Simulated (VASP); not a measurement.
## CaHf: energy above the fitted minimum against volume, fitted and tested on a withheld row

System: CaHf, 1 Hf and 1 Ca in the cell, space group P4/mmm. It takes the structure of COD entry 1522699, ZrHg (space group 123 there), with all of its atoms replaced by other elements, volume scaled by an estimate. From the study “A VASP study of CaHf (RPBE): structure first, properties next”.

Method: Birch-Murnaghan fit, RPBE; plane waves and PAW; invented cell (VASP 6.6.1). The k-sampling is coarse for a metal, so the Fermi level, pressures and the shape of the cell carry errors. All values are for a static lattice at zero temperature.

Results; the value marked ? is withheld:

| volume (Å³/atom) | energy above the fitted minimum (eV/atom) |
| --- | --- |
| 27.145 | 0.01547 |
| 27.723 | 0.00671 |
| 28.301 | 0.00165 |
| 28.878 | 0.00000 |
| 29.456 | ? |
| 30.033 | 0.00579 |
| 30.611 | 0.01274 |

What energy above the fitted minimum should the row at volume = 29.456 Å³/atom hold? Fit a suitable law to the other rows.

**Law.** Energy against volume follows the Birch–Murnaghan form, which is a polynomial in the Eulerian strain: third order, a cubic in t = (V/28.878)^(−2/3) − 1. In symbols, E = c0 + c1 t + c2 t² + c3 t³, with energy above the fitted minimum in eV/atom.

**Fit.** Least squares on 6 rows gives c0 = 1.6316e-6, c1 = 0.0037843, c2 = 8.75679 and c3 = -3.02181.

| volume (Å³/atom) | t | computed | fit | computed − fit |
| --- | --- | --- | --- | --- |
| 27.145 | 0.042121 | 0.01547 | 0.015471 | -0.000001 |
| 27.723 | 0.027585 | 0.00671 | 0.006706 | 0.000004 |
| 28.301 | 0.013546 | 0.00165 | 0.001652 | -0.000002 |
| 28.878 | 0 | 0.00000 | 0.000002 | -0.000002 |
| 30.033 | -0.025806 | 0.00579 | 0.005787 | 0.000003 |
| 30.611 | -0.038108 | 0.01274 | 0.012741 | -0.000001 |

The slope vanishes at t = -2.16e-4, so the minimum lies at V = 28.878 × (1 + t)^(−3/2) = 28.89 Å³/atom. There B = V d²E/dV² = (4/9)(1 + t)² (d²E/dt²) / V = 43.2 GPa.

**Prediction.** At volume = 29.456 Å³/atom, t = -0.013125, so the law predicts 0.001467 eV/atom. The computed value is 0.00146 eV/atom, within one unit of its last digit of the prediction. The row lies between fitted rows, so this is an interpolation. The miss is of the size of the rounding of the printed values.

Measured cost of this study's runs, whether or not they are used above (VASP, RPBE, CaHf, 2 atoms, cutoff 400 eV), all on 1 MPI rank of AMD EPYC 7R43 (Zen 3), shared host:

| run | k-mesh | runs | wall time |
| --- | --- | --- | --- |
| cell relaxation | 8×8×6 | 1 | 3 min |
| cell relaxation | 8×8×5 | 1 | 97 s |
| SCF | 8×8×5 | 8 | 26 to 38 s each |
| SCF and bands | 8×8×5 | 1 | 81 s |
| SCF and DOS | 12×12×8 | 1 | 83 s |

[Hosts, paths, dates, database ids (printed as entryN), source tags and the programs' standing remarks are cut or masked in the printed files.]

[A measured line is paired with the nearest computed mode of its activity, which favours agreement.]

[In band tables of VASP the shares of atoms and orbitals are scaled to a sum of 1 inside the atoms' spheres.]
